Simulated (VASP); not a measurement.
# Tl3C in VASP: notebook, part 3 of 3

VASP 6.6.1.

## (5) Single point, PBEsol

The input, INCAR:

```
SYSTEM = Tl3C
ALGO = Normal
DIPOL = 0.5 0.5 0.480
EDIFF = 1E-7
ENCUT = 520
GGA = PS
IDIPOL = 3
ISIF = 2
ISMEAR = 0
LASPH = .TRUE.
LCHARG = .FALSE.
LDIPOL = .TRUE.
LREAL = .FALSE.
LWAVE = .FALSE.
NBANDS = 30
NELM = 60
PREC = Accurate
SIGMA = 0.1
```

The input, KPOINTS:

```
k-points
0
G
  9 9 1
  0 0 0
```

The input, POSCAR:

```
Tl3C
1.0
    3.3348130718      0.0000000000      0.0000000000
   -1.1116043573      3.1440919161      0.0000000000
    0.0000000000      0.0000000000     24.4457269424
Tl C
3 1
Direct
    0.5000000000      0.5000000000      0.3477090299
   -0.0290085679      0.0290085679      0.4514869313
    0.3972732707      0.6027267293      0.5710422012
    0.0085333028      0.9914666972      0.5480220025
```

Potentials or basis: VASP PAW PBE potentials, release 64 (Tl_d, C).

Started as:

```bash
$ cat potpaw_PBE.64/Tl_d/POTCAR potpaw_PBE.64/C/POTCAR > POTCAR
$ mpirun -np 1 vasp_std > vasp.out
```

OUTCAR:

```text
SYSTEM = Tl3C
   EDIFF = 1E-7
   ENCUT = 520
   GGA = PS
   ISIF = 2
   ISMEAR = 0
   LASPH = .TRUE.
   LREAL = .FALSE.
   NELM = 60
   PREC = Accurate

 ion  position               nearest neighbor table
   1  0.500  0.500  0.348-   2 3.19   2 3.19   2 3.61   2 3.84
   2  0.971  0.029  0.451-   4 2.37   1 3.19   1 3.19   3 3.52   3 3.52   1 3.61   3 3.73   1 3.84

   3  0.397  0.603  0.571-   4 2.10   4 2.10   4 2.19   2 3.52   2 3.52   2 3.73
   4  0.009  0.991  0.548-   3 2.10   3 2.10   3 2.19   2 2.37

  LATTYP: Found a base centered orthorhombic cell.
 ALAT       =     3.8507104494
[... 999 lines left out ...]
  -------------------------------------------------------------------------------------
  Total        5.9730010      5.2716844     -0.0703258     -0.9918114      0.0660137     -0.0933568
  in kB       37.3364896     32.9526464     -0.4395977     -6.1996904      0.4126432     -0.5835617
  external PRESSURE =      23.2831794 kB  Pullay stress =       0.0000000 kB

 VOLUME and BASIS-vectors are now :
 -----------------------------------------------------------------------------
  energy-cutoff  :      520.00
  volume of cell :      256.31
      direct lattice vectors                 reciprocal lattice vectors
     3.334813072  0.000000000  0.000000000     0.299866883  0.106018953  0.000000000
    -1.111604357  3.144091916  0.000000000     0.000000000  0.318056859  0.000000000
     0.000000000  0.000000000 24.445726942     0.000000000  0.000000000  0.040906945

 POSITION                                       TOTAL-FORCE (eV/Angst)
 -----------------------------------------------------------------------------------
      1.11160      1.57205      8.50000         0.029576     -0.020914     -0.006050
      3.20583      0.09121     11.03693        -0.020454      0.014463      0.013052
      0.65484      1.89503     13.95954         0.006213     -0.004393     -0.032662
     -1.07366      3.11726     13.39680        -0.015336      0.010844      0.025660
 -----------------------------------------------------------------------------------
    total drift:                               -0.000045      0.000032      0.000137

  FREE ENERGIE OF THE ION-ELECTRON SYSTEM (eV)
  ---------------------------------------------------
  free  energy   TOTEN  =       -12.7969515716 eV

  energy  without entropy=      -12.7860021310  energy(sigma->0) =      -12.79147685

 vacuum level on the upper side and lower side of the slab         3.506         3.611
```

OSZICAR:

```text
N       E                     dE             d eps       ncg     rms          rms(c)
DAV:   1     0.245341364240E+03    0.24534E+03   -0.19865E+04  1620   0.115E+03
DAV:   2    -0.138946106890E+01   -0.24673E+03   -0.23998E+03  1718   0.263E+02
DAV:   3    -0.155635659859E+02   -0.14174E+02   -0.13933E+02  1890   0.486E+01
[... 21 lines left out ...]
DAV:  25    -0.127969485341E+02   -0.79605E-05   -0.45116E-07  1246   0.206E-03    0.318E-04
DAV:  26    -0.127969503160E+02   -0.17819E-05   -0.54140E-08  1294   0.591E-04    0.122E-04
DAV:  27    -0.127969512769E+02   -0.96092E-06   -0.40504E-08  1188   0.308E-04    0.159E-04
DAV:  28    -0.127969515269E+02   -0.25001E-06   -0.13467E-08  1218   0.380E-04    0.213E-05
DAV:  29    -0.127969515716E+02   -0.44710E-07   -0.18261E-09  1112   0.140E-04
   1 F= -.12796952E+02 E0= -.12791477E+02  d E =-.109494E-01
```

stdout:

```text
POSCAR found type information on POSCAR TlC
 POSCAR found :  2 types and       4 ions
 scaLAPACK will be used
 -----------------------------------------------------------------------------
|                                                                             |
|                                                                             |
|     You enforced a specific xc type in the INCAR file but a different       |
|     I HOPE YOU KNOW WHAT YOU ARE DOING!                                     |
|                                                                             |
 -----------------------------------------------------------------------------

 LDA part: xc-table for (Slater+PW92), standard interpolation
 POSCAR, INCAR and KPOINTS ok, starting setup
 FFT: planning ... GRIDC
 FFT: planning ... GRID_SOFT
 FFT: planning ... GRID
 WAVECAR not read
 entering main loop
```

Run time: 12 min. Hardware: 1 thread of AMD EPYC 7R13, shared host; peak memory 0.48 GiB.

What came out:

- Free energy: -12.7970 eV
- Largest force: 0.037 eV/Å
- Band gap on the k mesh: zero (an odd number of electrons rules out a gap without spin polarisation)

Forces on the atoms (eV/Å):
```
Tl   0.030 -0.021 -0.006
Tl  -0.020  0.014  0.013
Tl   0.006 -0.004 -0.033
C   -0.015  0.011  0.026
```

Caveat: the PAW data sets were made with another functional, which shifts forces and pressure a little; spin-orbit coupling is left out, which moves the levels of the heavy elements.

## (6) The runs side by side

```tsv
task	cell	atoms held fixed (from 0)	atoms held along some axes (from 0)	gap on the mesh (eV)	largest force (eV/Å)
single point	as given, atomic positions A	-	-	none	0.68
single point	as given, atomic positions B	-	-	none	1.25
relaxation of the atoms	atoms relaxed, atomic positions C	[0, 1, 2]	atom 3 along a and b	none	-
single point	as given, atomic positions D	-	-	none	0.04
```

Alike in all rows: level PBEsol; potentials or basis VASP PAW PBE potentials, release 64 (Tl_d, C); no spin polarisation; k mesh 9 × 9 × 1; cutoff (eV) 520; smearing gaussian 0.1 eV.

Caveats: the PAW data sets were made with another functional, which shifts forces and pressure a little; spin-orbit coupling is left out, which moves the levels of the heavy elements.

Total energies depend on the potentials used, so only differences within one code and one set of settings carry meaning.
